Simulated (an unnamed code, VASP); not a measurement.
## Cross-check of SnAs between VASP and the unnamed code

Aim: how closely do two programs agree when they are given the same cell, functional and k mesh? The cell comes out of the VASP series on this material, whose earlier steps may have relaxed, scaled or displaced it; both programs get it as it stands.

Program: the unnamed code. Level of theory: plane waves, with VASP 6.6.1 beside it; relaxation of cell and atoms at LDA. Results are calculated unless marked as measured.

**1. Set-up**

It takes space group Fm-3m (No. 225, cubic). The conventional cell has a = 5.674 Å, b = 5.674 Å, c = 5.674 Å, α = 90.00°, β = 90.00°, γ = 90.00°. Sn has 6 As at 2.84 Å nearest. Nearest to As lie 6 Sn at 2.84 Å. Farther neighbours are not listed.

Structure file:

```cif
data_structure
_symmetry_space_group_name_H-M 'P 1'
_symmetry_Int_Tables_number 1
_cell_length_a 4.0124
_cell_length_b 4.0124
_cell_length_c 4.0124
_cell_angle_alpha 60.000
_cell_angle_beta 60.000
_cell_angle_gamma 60.000
_cell_volume 45.68
loop_
_atom_site_label
_atom_site_type_symbol
_atom_site_fract_x
_atom_site_fract_y
_atom_site_fract_z
_atom_site_occupancy
Sn1 Sn 0.50000 0.50000 0.50000 1
As2 As 0.00000 0.00000 0.00000 1
```

**2. VASP: relaxation of cell and atoms, LDA**

The relaxed volume is the usual yardstick between codes: its relative difference is about their pressure difference at one cell divided by the bulk modulus.

Lines of VASP's logs that name or quote its potential files are left out.

Input file INCAR:

```
SYSTEM = SnAs
PREC = Accurate
ENCUT = 450
EDIFF = 1E-06
NELM = 100
ISMEAR = 1
SIGMA = 0.15
LREAL = .FALSE.
ALGO = Normal
GGA = CA
NBANDS = 15
LORBIT = 11
LWAVE = .FALSE.
LCHARG = .FALSE.
KPAR = 4
IBRION = 2
NSW = 50
ISIF = 3
EDIFFG = -0.004
```

Input file POSCAR:

```
SnAs
1.0
    0.0000000000      2.8372203917      2.8372203917
    2.8372203917      0.0000000000      2.8372203917
    2.8372203917      2.8372203917      0.0000000000
Sn As
1 1
Direct
    0.5000000000      0.5000000000      0.5000000000
    0.0000000000      0.0000000000      0.0000000000
```

Input file KPOINTS:

```
Automatic mesh
0
Gamma
14 14 14
0 0 0
```

PAW data sets: Sn_d and As (LDA family, release 64).

On the command line:

```bash
$ mpirun -np 4 vasp_std
```

Numbers of over 12 decimals in the logs are rounded to 6 here.

What it wrote:

```text
[banner, memory and clock lines left out]
running    4 mpi-ranks, on    1 nodes
 distrk:  each k-point on    1 cores,    4 groups
 distr:  one band on    1 cores,    1 groups

 POSCAR found type information on POSCAR SnAs
 POSCAR found :  2 types and       2 ions
 LDA part: xc-table for (Slater(with rela. corr.)+CA(PZ))
 , standard interpolation
 POSCAR, INCAR and KPOINTS ok, starting setup
 FFT: planning ... GRIDC
 FFT: planning ... GRID_SOFT
 FFT: planning ... GRID
 WAVECAR not read
 entering main loop
       N       E                     dE             d eps       ncg     rms          rms(c)
DAV:   1     0.103142614243E+03    0.10314E+03   -0.89694E+03  3190   0.149E+03
DAV:   2    -0.220163746665E+01   -0.10534E+03   -0.10290E+03  3372   0.346E+02
DAV:   3    -0.100243000194E+02   -0.78227E+01   -0.77520E+01  4002   0.815E+01
DAV:   4    -0.101871090261E+02   -0.16281E+00   -0.16276E+00  3575   0.131E+01
DAV:   5    -0.101917965116E+02   -0.46875E-02   -0.46874E-02  4260   0.217E+00    0.295E+00
DAV:   6    -0.100820569970E+02    0.10974E+00   -0.19496E-01  4809   0.445E+00    0.175E+00
DAV:   7    -0.100702110752E+02    0.11846E-01   -0.46794E-02  4186   0.155E+00    0.561E-01
DAV:   8    -0.100684742929E+02    0.17368E-02   -0.42788E-03  3967   0.743E-01    0.729E-02
DAV:   9    -0.100684191914E+02    0.55101E-04   -0.36899E-04  4169   0.218E-01    0.634E-02
DAV:  10    -0.100684199918E+02   -0.80041E-06   -0.28270E-05  3764   0.384E-02    0.331E-02
DAV:  11    -0.100684186016E+02    0.13901E-05   -0.66289E-06  4403   0.242E-02    0.854E-03
DAV:  12    -0.100684186307E+02   -0.29090E-07   -0.11330E-06  2242   0.136E-02
   1 F= -.10068419E+02 E0= -.10068785E+02  d E =-.100684E+02
 curvature:   0.00 expect dE= 0.000E+00 dE for cont linesearch  0.000E+00
 trial: gam= 0.00000 g(F)=  0.183E-65 g(S)=  0.260E-05 ort = 0.000E+00 (trialstep = 0.100E+01)
 search vector abs. value=  0.260E-05
 reached required accuracy - stopping structural energy minimisation
```

OUTCAR, selected parts (step 2):

```text
ion  position               nearest neighbor table
   1  0.500  0.500  0.500-   2 2.84   2 2.84   2 2.84   2 2.84   2 2.84   2 2.84
   2  0.000  0.000  0.000-   1 2.84   1 2.84   1 2.84   1 2.84   1 2.84   1 2.84

  LATTYP: Found a face centered cubic cell.
 ALAT       =     5.6744407834

 Subroutine GETGRP returns: Found 48 space group operations
 (whereof 48 operations were pure point group operations)

The static configuration has the point symmetry O_h .

 Found    104 irreducible k-points:

   k-points           NKPTS =    104   k-points in BZ     NKDIM =    104   number of bands    NBANDS=     15

   dimension x,y,z NGX =    28 NGY =   28 NGZ =   28
   dimension x,y,z NGXF=    56 NGYF=   56 NGZF=   56

   ENCUT  =  450.0 eV  33.07 Ry    5.75 a.u.   6.94  6.94  6.94*2*pi/ulx,y,z

   NELECT =      19.0000    total number of electrons

 k-points in reciprocal lattice and weights: Automatic mesh
   0.00000000  0.00000000  0.00000000       0.000
   0.07142857  0.00000000  0.00000000       0.003
   0.14285714  0.00000000  0.00000000       0.003
   0.21428571  0.00000000  0.00000000       0.003
   0.28571429  0.00000000  0.00000000       0.003
   0.35714286  0.00000000  0.00000000       0.003
   0.42857143  0.00000000  0.00000000       0.003
   0.50000000  0.00000000  0.00000000       0.001
   0.07142857  0.07142857  0.00000000       0.002
[...]
-0.28571429  0.42857143  0.21428571       0.009
  -0.28571429  0.50000000  0.21428571       0.004

 average (electrostatic) potential at core
       1 -99.6003       2 -50.7401

 E-fermi :   7.1879

 k-point     1 :       0.0000    0.0000    0.0000
  band No.  band energies     occupation
    ...
      6      -6.1726      2.00000
      7       4.6193      2.00000
      8       6.0956      2.00000
      9       6.0956      2.00000
     10       6.0956      2.00000
     11      12.7438      0.00000
     12      12.7438      0.00000
     13      12.7438      0.00000
     14      13.3052      0.00000
     15      13.3052      0.00000

 k-point     2 :       0.0714    0.0000    0.0000
  band No.  band energies     occupation
    ...
      6      -6.1097      2.00000
      7       4.0129      2.00000
      8       6.1026      2.00000
      9       6.1026      2.00000
     10       6.5797      2.00000
     11      12.3033      0.00000
     12      12.3199      0.00000
     13      12.3199      0.00000
     14      13.3195      0.00000
     15      13.4721      0.00000

 k-point     3 :       0.1429    0.0000    0.0000
  band No.  band energies     occupation
    ...
      5     -14.2394      2.00000
      6      -5.9225      2.00000
      7       2.9475      2.00000
      8       6.1282      2.00000
      9       6.1282      2.00000
     10       7.2645      0.24812
     11      11.4976      0.00000
     12      11.4976      0.00000
     13      11.6009      0.00000
     14      13.3124      0.00000
    ...

  Total       -0.0059976     -0.0059976     -0.0059976     -0.0000000      0.0000000     -0.0000000
  in kB       -0.2103669     -0.2103669     -0.2103669     -0.0000000      0.0000000     -0.0000000
  external PRESSURE =      -0.2103669 kB  Pullay stress =       0.0000000 kB

  energy-cutoff  :      450.00
  volume of cell :       45.68
      direct lattice vectors                 reciprocal lattice vectors
     0.000000000  2.837220392  2.837220392    -0.176228819  0.176228819  0.176228819
     2.837220392  0.000000000  2.837220392     0.176228819 -0.176228819  0.176228819
     2.837220392  2.837220392  0.000000000     0.176228819  0.176228819 -0.176228819

 POSITION                                       TOTAL-FORCE (eV/Angst)
 -----------------------------------------------------------------------------------
      2.83722      2.83722      2.83722         0.000000      0.000000      0.000000
      0.00000      0.00000      0.00000        -0.000000     -0.000000      0.000000
 -----------------------------------------------------------------------------------
    total drift:                                0.000000      0.000000      0.000000

  FREE ENERGIE OF THE ION-ELECTRON SYSTEM (eV)
  ---------------------------------------------------
  free  energy   TOTEN  =       -10.0684186307 eV

  energy  without entropy=      -10.0695180234  energy(sigma->0) =      -10.06878509

 reached required accuracy - stopping structural energy minimisation

 total charge
# of ion       s       p       d       tot
------------------------------------------
    1        1.240   0.981  10.017  12.238
    2        1.273   1.462   0.036   2.770
--------------------------------------------------
tot          2.512   2.443  10.053  15.008

[... 3 further parts left out ...]
```

This run has no spin polarisation. Its electron count is odd, so without a moment it is a metal by construction.

**3. The unnamed code: relaxation of cell and atoms, LDA**

The unnamed code runs on its default PAW (the set named soft_2) files.

The same cell, functional (in two slightly different forms), mesh and smearing now go to the unnamed code, which takes its cutoff from its data sets.

Input file input.yaml:

```yaml
crystal:
  lattice:
    - [0.0, 2.8372203917, 2.8372203917]
    - [2.8372203917, 0.0, 2.8372203917]
    - [2.8372203917, 2.8372203917, 0.0]
  atoms:
    - { symbol: Sn, position: [0.5, 0.5, 0.5] }
    - { symbol: As, position: [0.0, 0.0, 0.0] }
hamiltonian:
  xc: lda
  pseudopotentials: { kind: paw }
kpoints:
  mp_grid: { grid: [14, 14, 14] }
scf:
  occupations: { method: methfessel_paxton, width: 0.15 }
relax:
  f_tol: 0.01
  max_steps: 60
  cell: { stress_tol: 0.05 }
output:
  forces: true
  stress: true
  write_density: true
  write_potential: true
  elf: true
  volumetric_format: npy
```

On the command line:

```bash
$ dft run input.yaml --threads 4 --pin off --max-ram 9216MiB --backend cpu --events-out ev --progress --plain --runs-dir out
```

What it wrote:

```text
Engine: dft, aarch64-unknown-linux-gnu
Pseudopotentials: kind: paw
Pseudopotential: Sn, paw, valence charge 14, recommended cutoff 420 eV (normal), Sn.paw
Pseudopotential: As, paw, valence charge 15, recommended cutoff 420 eV (normal), As.paw
Functional definition: SPW92
  exchange = slater_x
  correlation = pw_c
Crystal: 2 atoms, lattice volume = 45.678 Å³
Basis set: ecut = 420 eV, 893 PW (Γ)
Bands: 19, of which v1, the nominal top of the filled ones, is band 15 counted from 1 (14 counted from 0)
Symmetry: 48 space group operations
Space group: Fm-3m (ITA 225), of the structure as read, at distance tolerance 3.6e-5 Å
k-points: 104 of 2744
Non-local potential: Sn, projectors of the file, l = 0: 2, l = 1: 2, l = 2: 2, l = 3: 2
Non-local potential: As, projectors of the file, l = 0: 2, l = 1: 2, l = 2: 3, l = 3: 1
PAW form: soft (Blöchl's): semilocal exchange-correlation on the pseudo side does not see the compensation charge
PAW frozen core: Sn, regenerated for the run's functional, and the local potential with it (the file was generated under x = pbe(κ = 0.804, μ = 0.219515), c = pbe(β = 0.066725))
PAW frozen core: As, regenerated for the run's functional, and the local potential with it (the file was generated under x = pbe(κ = 0.804, μ = 0.219515), c = pbe(β = 0.066725))
PAW one-centre angular grid: Sn, 590 points (default); XC on 64 Gauss nodes
PAW one-centre angular grid: As, 590 points (default); XC on 64 Gauss nodes
Initial density: superposition of atomic densities (neutral atoms: chi_scale 0, normalization atom), corrected by the library's trained network
Initial wavefunctions: pseudopotential atomic-orbital guess
Functional: x = slater, c = lda
SCF iter   1: F=—  HF=-10653.395404 eV  |F-HF|=—  |Δ(HF+E_count)|=         —  Δρ=6.01e-3  dr2=8.49e-3  ethr=1.77e-3  ⟨swp⟩=5.2  Hψ=9207  notcnv=0
preconditioner: auto → Kerker (q_TF=auto, 2.529 Å⁻¹)  [metal: Δε(μ)=0.066 eV  Ē_g=18.406 eV  σ=0.150 eV  W_gap=0.36  n_scr=14 (ndim 8)  ℏωp=23.9 eV  f_vac=0.000  D(μ)=0.33/eV (n_scr^D=0)]
SCF iter   2: F=—  HF=-10653.391239 eV  |F-HF|=—  |Δ(HF+E_count)|=   4.16e-3  S|Δr|=    0.00e0  Δρ=3.42e-3  dr2=3.04e-3  ethr=2.93e-5  ⟨swp⟩=1.5  Hψ=3125  notcnv=0
SCF iter   3: F=—  HF=-10653.390277 eV  |F-HF|=—  |Δ(HF+E_count)|=   9.62e-4  S|Δr|=    0.00e0  Δρ=6.17e-4  dr2=2.46e-4  ethr=1.05e-5  ⟨swp⟩=2.0  Hψ=2477  notcnv=0
SCF iter   4: F=—  HF=-10653.390192 eV  |F-HF|=—  |Δ(HF+E_count)|=   8.52e-5  S|Δr|=    0.00e0  Δρ=2.42e-4  dr2=3.04e-5  ethr=8.48e-7  ⟨swp⟩=2.0  Hψ=3457  notcnv=0
SCF iter   5: F=—  HF=-10653.390177 eV  |F-HF|=—  |Δ(HF+E_count)|=   1.43e-5  S|Δr|=    0.00e0  Δρ=5.50e-5  dr2=1.71e-6  ethr=1.05e-7  ⟨swp⟩=2.0  Hψ=3452  notcnv=0
SCF iter   6: F=—  HF=-10653.390176 eV  |F-HF|=—  |Δ(HF+E_count)|=   1.05e-6  S|Δr|=    0.00e0  Δρ=3.25e-5  dr2=4.74e-7  ethr=5.91e-9  ⟨swp⟩=2.0  Hψ=3306  notcnv=0
SCF iter   7: F=-10653.390176 eV  HF=-10653.390176 eV  |F-HF|=8.78e-9  |Δ(HF+E_count)|=   2.76e-7  S|Δr|=    0.00e0  Δρ=7.16e-6  dr2=1.95e-8  ethr=3.45e-10  ⟨swp⟩=6.2  Hψ=11860  notcnv=0
SCF 1 converged in 7 iterations: F = -10653.390176 eV  dr2 = 1.95e-8
  greatest PAW one-centre occupation: 0.999 electrons in one spin orbital (limit 2), on the As atom at site 1 (counted from 0), in its partial waves of l = 2
relax step   1: F+E_penalty+E_count = -10653.39017602 eV  Δ(F+E_penalty+E_count) = +0.000e0 eV  max|allowed force component| = 2.107e-29 eV/Å  Δτ_max = 0.0000 Å  P = -0.214 GPa  Ω = 45.678 Å³  (7 SCF iters, dr2 threshold 1.00e-7 eV, accepted)
[...]
relax step   2: F+E_penalty+E_count = -10653.39023884 eV  Δ(F+E_penalty+E_count) = -6.282e-5 eV  max|allowed force component| = 2.761e-30 eV/Å  Δτ_max = 0.0000 Å  P = +0.218 GPa  Ω = 45.422 Å³  energy of the carried Pulay correction = +6.450e-5 eV  (5 SCF iters, dr2 threshold 1.15e-7 eV, rejected (line search))
[...]
relax step   3: F+E_penalty+E_count = -10653.39029356 eV  Δ(F+E_penalty+E_count) = -1.175e-4 eV  max|allowed force component| = 7.593e-30 eV/Å  Δτ_max = 0.0000 Å  P = -0.001 GPa  Ω = 45.551 Å³  energy of the carried Pulay correction = +3.197e-5 eV  (7 SCF iters, accepted)
[...]
relax step   4: F+E_penalty+E_count = -10653.39026371 eV  Δ(F+E_penalty+E_count) = +2.985e-5 eV  max|allowed force component| = 1.210e-29 eV/Å  Δτ_max = 0.0000 Å  P = -0.001 GPa  Ω = 45.551 Å³  stress off target by 9.98e-4 GPa  SCF on the basis re-selected at this cell (its energy is not comparable with the rows above)  (4 SCF iters)
basis re-selected at this cell: Δ(F+E_penalty+E_count) = +2.985e-5 eV, ΔP = +0.000 GPa vs the last step (what re-selecting the basis moved, of the pressure what is left beyond the Pulay correction that the steps carried, after the strain that the cell walked since its last selection, with what the two solves' SCF thresholds leave and, on support functions, any second-order correction that the steps lacked; it is no m [...]
SCF converged after 4 iterations
Stability not checked: this state was not tested for a lower state beside it, because cold or Methfessel-Paxton smearing, or corrected tetrahedra, fill the levels in a way that the test cannot read (fill_not_monotonic; see scf.lower_state_search)
Free energy (F): -10653.390264 eV
Harris-Foulkes:  -10653.390264 eV  (|F-HF|=3.64e-12)
Internal energy: -10653.391387 eV  (E = F + TS)
E sigma→0 (E₀):  -10653.390544 eV
Entropy (-TS):   0.001123 eV (0.561 meV/atom)
Fermi energy:    11.179838 eV
--- Per-component energies (eV) ---
  E_band       = -295.303138
  E_kinetic    = 292.721130
  E_local      = -2443.241216  (includes V_loc(G=0)·N_el)
  E_nonlocal   = -693.274309
  E_hartree    = 1427.939445
  E_xc         = -458.990223
  E_vxc        = -179.480158  (∫ρ·V_xc dr)
  E_paw        = -5748.404278  (= ΣΔE_a)
  E_vpaw       = -127.907635  (= ΣTr[D̂ρ^β])
  E_aug_tail   = 0.000007  (compensation charges beyond the density's cutoff)
  E_ewald      = -3032.642071
  E_core_change = 2.500128  (= ΣΔE_core)
  E_smearing   = 0.001123  (= −TS)
  E_closure    = 0.000000  (closes the sum)
  Σ components = -10653.390264   (vs F -10653.390264, Δ=0.00e0)
--- Forces (eV/Å), atoms counted from 1 ---
  atom   1  Sn     0.00000000    -0.00000000     0.00000000
  atom   2  As     0.00000000     0.00000000     0.00000000
  max |Σ_I F_I| component: 3.81e-29 eV/Å
--- Stress (GPa, compression-positive) ---
       -0.000998       0.000000       0.000000
        0.000000      -0.000998      -0.000000
        0.000000       0.000000      -0.000998
  P = ⅓ Tr σ = -0.0010 GPa (-0.010 kbar)
--- Band table (eV; the first three rows and the last of 104) ---
  k-point 0: bands = [... 11 lower, 8.5736, 10.0916, 10.0916, 10.0916, 16.7543, 16.7543, 16.7543, 17.3309]
  k-point 1: bands = [... 11 lower, 7.9757, 10.0986, 10.0986, 10.5675, 16.3137, 16.3315, 16.3315, 17.3402]
  k-point 2: bands = [... 11 lower, 6.9147, 10.1244, 10.1244, 11.2486, 15.5087, 15.5087, 15.6064, 17.3301]
  k-point 103: bands = [... 11 lower, 4.0493, 5.9969, 6.5315, 11.6365, 13.9654, 16.5449, 17.9875, 19.8518]
--- Relaxed structure (3 steps of the walk, 2 accepted, 1 SCFs on fresh bases) ---
  F+E_penalty+E_count = -10653.39026371 eV   max|allowed force component| = 1.210e-29 eV/Å   (the final SCF, on the basis selected at the relaxed cell)
  cell:  # Å, volume = 45.5511 Å³
    - [0, 2.834585, 2.834585]
    - [2.834585, 0, 2.834585]
    - [2.834585, 2.834585, 0]
  atoms:
    - { symbol: Sn, position: [0.5, 0.5, 0.5] }
    - { symbol: As, position: [0, 0, 0] }
```

Elapsed: 8.3 s, on 4 threads of Arm Neoverse N1, shared host; peak memory 0.41 GiB; 31 s of CPU time.

**4. Side by side**

Known differences besides the PAW data sets themselves: the two LDA forms differ slightly; both relaxations stop at a tolerance, which leaves soft axes loose, and VASP keeps its plane-wave basis; the data sets hold 29 valence electrons in the unnamed code (default PAW (the set named soft_2) files) and 19 in VASP; the cutoff is 420 eV in the unnamed code and 450 eV in VASP; the unnamed code makes its cores anew for this functional, VASP keeps those of its LDA data sets; the unnamed code adds a Pulay correction to the stress that steers its cell, VASP none. Total energies have different zeros and are not compared.

Compared:

```csv
quantity,unnamed code,VASP,difference
volume (Å³),45.55,45.68,-0.28 %
"edge a after relaxation, in the typed setting (Å)",4.009,4.012,-0.09 %
```

The walks stopped with 0.00 GPa left in the unnamed code and -0.02 GPa in VASP; each walk ends within a tolerance, so the volume difference is uncertain by about these residues over the bulk modulus, most in soft cells.

**5. Outcome**

| Quantity | Value |
| --- | --- |
| difference in volume (relaxation of cell and atoms, LDA) | -0.28 % |

**Reading.** The difference in volume is -0.28 % (relaxation of cell and atoms, LDA), within the 1.2 % picked in this series as the mark of a large difference, as far as the stopping tolerances let one tell. Differences of this kind measure data sets and numerical settings, not the functional's error against experiment.

[Lines on the potential files, build, host, timing and source positions are cut from VASP's logs without a mark.]

[Logs are printed without paths, hosts, clocks, repeated set-up lines and the standing remarks that a program may print on its own settings, such as how far it seeks lower states.]

[Hosts, paths, dates, database ids (printed as entryN), source tags and the programs' standing remarks are cut or masked in the printed files.]
